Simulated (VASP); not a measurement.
# ScZn (Cmmm) in VASP: a series of runs

ScZn is run at these levels: PBEsol; tasks: single point.

Program: VASP 6.6.1. These are calculated values, not measurements. Logs are shortened: lines on timing, memory, paths and dates and some standing lists are left out, and cuts for length are marked.

### 1 The cell of the first run

It takes space group Cmmm (No. 65, orthorhombic). Conventional cell: a = 4.655 Å, b = 4.821 Å, c = 3.350 Å, α = 90.00°, β = 90.00°, γ = 90.00°. Within 3.8 Å of Sc (site symmetry mmm) lie 8 Zn at 2.87 to 2.94 Å and 6 Sc at 3.35 Å. Zn (site symmetry mmm) has 8 Sc at 2.87 to 2.94 Å and 6 Zn at 3.35 Å within 3.8 Å.

### 2 Single point, PBEsol (strain +0.0350 x Voigt [0, 0, 0, 0, 0, 1])

File INCAR:

```
ALGO = Fast
EDIFF = 1E-6
ENCUT = 520
GGA = PS
ISIF = 2
ISMEAR = 0
LASPH = True
LCHARG = True
LELF = True
LREAL = False
LVHAR = True
LWAVE = False
NBANDS = 18
NELM = 60
PREC = Accurate
SIGMA = 0.15
```

File KPOINTS:

```
k-points
0
Gamma
  14 14 14
```

File POSCAR:

```
ScZn
1.0
    3.3500000000      0.0586250000      0.0000000000
    0.0586250000      3.3500000000      0.0000000000
    0.0000000000      0.0000000000      3.3500000000
Sc Zn
1 1
Direct
    0.0000000000      0.0000000000      0.0000000000
    0.5000000000      0.5000000000      0.5000000000
```

Potentials or basis: VASP PAW PBE potentials, release 64 (Sc_sv, Zn).

On the command line:

```sh
$ cat potpaw_PBE.64/Sc_sv/POTCAR potpaw_PBE.64/Zn/POTCAR > POTCAR
$ mpirun -np 1 vasp_std > vasp.out
```

OUTCAR:

```text
EDIFF = 1E-6
   ENCUT = 520
   GGA = PS
   ISIF = 2
   ISMEAR = 0
   LASPH = True
   LREAL = False
   NELM = 60
   PREC = Accurate

 ion  position               nearest neighbor table
   1  0.000  0.000  0.000-   2 2.87   2 2.87   2 2.87   2 2.87   2 2.94   2 2.94   2 2.94   2 2.94

   2  0.500  0.500  0.500-   1 2.87   1 2.87   1 2.87   1 2.87   1 2.94   1 2.94   1 2.94   1 2.94

  LATTYP: Found a base centered orthorhombic cell.
 ALAT       =     4.6547071639
 B/A-ratio  =     1.0356234097
 C/A-ratio  =     0.7197015585

  Lattice vectors:

 A1 = (  -0.0586250000,  -3.3500000000,   0.0000000000)
 A2 = (   3.3500000000,   0.0586250000,   0.0000000000)
 A3 = (   0.0000000000,   0.0000000000,   3.3500000000)

Analysis of symmetry for initial positions (statically):
=====================================================================
 Subroutine PRICEL returns:
 Original cell was already a primitive cell.

 Routine SETGRP: Setting up the symmetry group for a
 base centered orthorhombic supercell.

 Subroutine GETGRP returns: Found  8 space group operations
 (whereof  8 operations were pure point group operations)
 out of a pool of  8 trial point group operations.

The static configuration has the point symmetry D_2h.

Analysis of symmetry for dynamics (positions and initial velocities):
=====================================================================
 Subroutine PRICEL returns:
 Original cell was already a primitive cell.

 Routine SETGRP: Setting up the symmetry group for a
 base centered orthorhombic supercell.

 Subroutine GETGRP returns: Found  8 space group operations
 (whereof  8 operations were pure point group operations)
 out of a pool of  8 trial point group operations.

The dynamic configuration has the point symmetry D_2h.

 Subroutine INISYM returns: Found  8 space group operations
 (whereof  8 operations are pure point group operations),
 and found     1 'primitive' translations

----------------------------------------------------------------------------------------

                                     Primitive cell

  volume of cell :      37.5839

  direct lattice vectors                    reciprocal lattice vectors
     3.350000000  0.058625000  0.000000000     0.298598909 -0.005225481  0.000000000
     0.058625000  3.350000000  0.000000000    -0.005225481  0.298598909  0.000000000
     0.000000000  0.000000000  3.350000000     0.000000000  0.000000000  0.298507463

  length of vectors
     3.350512929  3.350512929  3.350000000     0.298644628  0.298644628  0.298507463

[... 76 lines left out ...]
   LSORBIT =      F    spin-orbit coupling
   LASPH  =      T    aspherical Exc in radial PAW
   ENCUT  =  520.0 eV  38.22 Ry    6.18 a.u.   6.23  6.23  6.23*2*pi/ulx,y,z
   NELM   =     60;   NELMIN=  2; NELMDL= -5     # of ELM steps
   EDIFF  = 0.1E-05   stopping-criterion for ELM
   LREAL  =      F    real-space projection
   EDIFFG = 0.1E-04   stopping-criterion for IOM
   NSW    =      0    number of steps for IOM
   IBRION =     -1    ionic relax: 0-MD 1-quasi-New 2-CG
   NFREE  =      0    steps in history (QN), initial steepest desc. (CG)
   ISIF   =      2    stress and relaxation
   ISYM   =      2    0-nonsym 1-usesym 2-fastsym
   POTIM  = 0.5000    time-step for ionic-motion
   TEBEG  =    0.0;   TEEND  =   0.0 temperature during run
   PSTRESS=    0.0 pullay stress
   NELECT =      23.0000    total number of electrons
   NUPDOWN=      -1.0000    fix difference up-down
   EMIN   =  10.00;   EMAX   =-10.00  energy-range for DOS
   EFERMI =   0.00;   METHOD = LEGACY
   ISMEAR =     0;   SIGMA  =   0.15  broadening in eV -4-tet -1-fermi 0-gaus
   EFERMI_NEDOS =   21; number of points for ismear=-14 and -15
   IALGO  =     68    algorithm
   IMIX   =      4    mixing-type and parameters
     AMIX     =   0.40;   BMIX     =  1.00
     AMIX_MAG =   1.60;   BMIX_MAG =  1.00
  volume/ion in A,a.u.               =      18.79       126.81
  Fermi-wavevector in a.u.,A,eV,Ry     =   1.389900  2.626531 26.284045  1.931823
  Thomas-Fermi vector in A             =   2.513887
   LORBIT       =      0    0 simple, 1 ext, 2 COOP (PROOUT), +10 PAW based schemes
   GGA     = PS    functional components
   LHFCALC =     F    Hartree Fock is set to
   AEXX    =    0.0000 exact exchange contribution
   IVDW    =     0    specifies the selected vdW correction
   LEPSILON=     F    determine dielectric tensor
   LRPA    =     F    only Hartree local field effects (RPA)
 non-spin polarized calculation
 RMM-DIIS sequential band-by-band and
 Gauss-broadening in eV      SIGMA  =   0.15
  energy-cutoff  :      520.00
  volume of cell :       37.58
 maximum number of plane-waves:      1032
 NGX is ok and might be reduce to    28
   NGX = 13   NGY = 13   NGZ = 13

 number of electron      22.9999994 magnetization

 Free energy of the ion-electron system (eV)
  ---------------------------------------------------
  ext. energy  EPLUGINS =         0.00000000
  ---------------------------------------------------
  free energy    TOTEN  =        -8.94802971 eV

  energy without entropy =       -8.92577003  energy(sigma->0) =       -8.93689987

 E-fermi :   3.5233     XC(G=0): -10.9313

 val. band max:        3.5190027027   @ k =   0.1429   0.0714   0.0714
 cond. band min:       3.5239786131   @ k =   0.2857   0.2143   0.2143
 fundamental gap:      0.0049759104
 Fermi energy:         3.5233329889

 k-point     1 :       0.0000    0.0000    0.0000
  band No.  band energies     occupation
      1     -45.9289      2.00000
      2     -24.5680      2.00000
      3     -24.5641      2.00000
      4     -24.5641      2.00000
      5      -4.0927      2.00000
      6      -3.6106      2.00000
[... 481 lines left out ...]
      5      -3.5467      2.00000
      6      -3.4663      2.00000
[... 10 lines left out ...]
     17       9.9736      0.00000
     18      11.5778      0.00000

 [... further k-points ...]
[... 5 lines left out ...]
  --------------------------------------------------------------------------------------
  -------------------------------------------------------------------------------------
  Total       -0.7238947     -0.7238947     -0.7096937     -0.5341540      0.0000000      0.0000000
  in kB      -30.8591957    -30.8591957    -30.2538148    -22.7706629      0.0000000      0.0000000
  external PRESSURE =     -30.6574021 kB  Pullay stress =       0.0000000 kB

 VOLUME and BASIS-vectors are now :
 -----------------------------------------------------------------------------
  energy-cutoff  :      520.00
  volume of cell :       37.58
      direct lattice vectors                 reciprocal lattice vectors
     3.350000000  0.058625000  0.000000000     0.298598909 -0.005225481  0.000000000
     0.058625000  3.350000000  0.000000000    -0.005225481  0.298598909  0.000000000
     0.000000000  0.000000000  3.350000000     0.000000000  0.000000000  0.298507463

 POSITION                                       TOTAL-FORCE (eV/Angst)
 -----------------------------------------------------------------------------------
      0.00000      0.00000      0.00000         0.000000      0.000000      0.000000
      1.70431      1.70431      1.67500        -0.000000      0.000000      0.000000
 -----------------------------------------------------------------------------------
    total drift:                                0.000000      0.000000      0.000000

  FREE ENERGIE OF THE ION-ELECTRON SYSTEM (eV)
  ---------------------------------------------------
  free  energy   TOTEN  =        -8.9480297106 eV

  energy  without entropy=       -8.9257700285  energy(sigma->0) =       -8.93689987
```

stdout:

```text
POSCAR found type information on POSCAR ScZn
 POSCAR found :  2 types and       2 ions
 scaLAPACK will be used
 -----------------------------------------------------------------------------
|                                                                             |
|                                                                             |
|     You enforced a specific xc type in the INCAR file but a different       |
|     I HOPE YOU KNOW WHAT YOU ARE DOING!                                     |
|                                                                             |
 -----------------------------------------------------------------------------

 LDA part: xc-table for (Slater+PW92), standard interpolation
 POSCAR, INCAR and KPOINTS ok, starting setup
 FFT: planning ... GRIDC
 FFT: planning ... GRID_SOFT
 FFT: planning ... GRID
 WAVECAR not read
 entering main loop
```

It took 3.1 min on 1 thread of AMD EPYC 9R45 (Zen 5), shared host; peak memory 0.39 GiB.

What came out:

| Property | Result |
| --- | --- |
| Free energy | -8.9480 eV |
| Pressure | -3.1 GPa |
| Band gap on the k mesh | zero (an odd number of electrons rules out a gap without spin polarisation) |

Caveat: the cell differs from its parent crystal (strain +0.0350 x Voigt [0, 0, 0, 0, 0, 1]); the cell stands under tension; the PAW data sets were made with another functional, which shifts forces and pressure a little.

### 3 Single point, PBEsol (strain +0.0250 x Voigt [0, 0, 0, 0, 0, 1])

File INCAR:

```
SYSTEM = ScZn
PREC = Accurate ; ENCUT = 520
EDIFF = 1E-6 ; ISMEAR = 0
SIGMA = 0.15 ; LREAL = .False.
LASPH = .True. ; NELM = 60
ALGO = Fast ; ISIF = 2
LWAVE = .False. ; LCHARG = .False.
GGA = PS ; NBANDS = 18
```

File KPOINTS:

```
regular mesh
0
Gamma
  14 14 14
  0 0 0
```

File POSCAR:

```
ScZn
1.0
    3.3500000000      0.0418750000      0.0000000000
    0.0418750000      3.3500000000      0.0000000000
    0.0000000000      0.0000000000      3.3500000000
Sc Zn
1 1
Direct
    0.0000000000      0.0000000000      0.0000000000
    0.5000000000      0.5000000000      0.5000000000
```

Potentials or basis: VASP PAW PBE potentials, release 64 (Sc_sv, Zn).

On the command line:

```sh
$ cat potpaw_PBE.64/Sc_sv/POTCAR potpaw_PBE.64/Zn/POTCAR > POTCAR
$ mpirun -np 1 vasp_std > vasp.out
```

Wall time 3.2 min (1 thread of AMD EPYC 9R45 (Zen 5), shared host); peak memory 0.39 GiB.

The run converged. Its results:

- Free energy: -8.9525 eV
- Pressure: -3.1 GPa
- Band gap on the k mesh: zero (an odd number of electrons rules out a gap without spin polarisation)

Stress tensor (GPa, compression positive):
```
-3.12 -1.63  0.00
-1.63 -3.12  0.00
 0.00  0.00 -3.09
```

Levels at points of the mesh, in eV from the Fermi level:
```csv
k point,band 10,band 11,band 12,band 13,band 14,band 15
"(0.00, 0.00, 0.00)",-6.82,0.09,0.09,2.90,2.91,2.93
"(0.50, 0.00, 0.00)",-4.41,-3.61,0.37,1.22,1.23,2.94
"(0.50, 0.50, 0.00)",-3.55,-0.73,-0.45,0.24,2.10,2.13
"(0.00, 0.00, 0.50)",-4.41,-3.61,0.38,1.14,1.29,2.94
"(0.50, 0.00, 0.50)",-3.54,-0.59,-0.59,0.23,2.11,2.12
"(0.50, 0.50, 0.50)",-1.71,-1.66,-1.62,0.75,3.69,3.69
```

Caveat: the cell differs from its parent crystal (strain +0.0250 x Voigt [0, 0, 0, 0, 0, 1]); the cell stands under tension; the PAW data sets were made with another functional, which shifts forces and pressure a little.
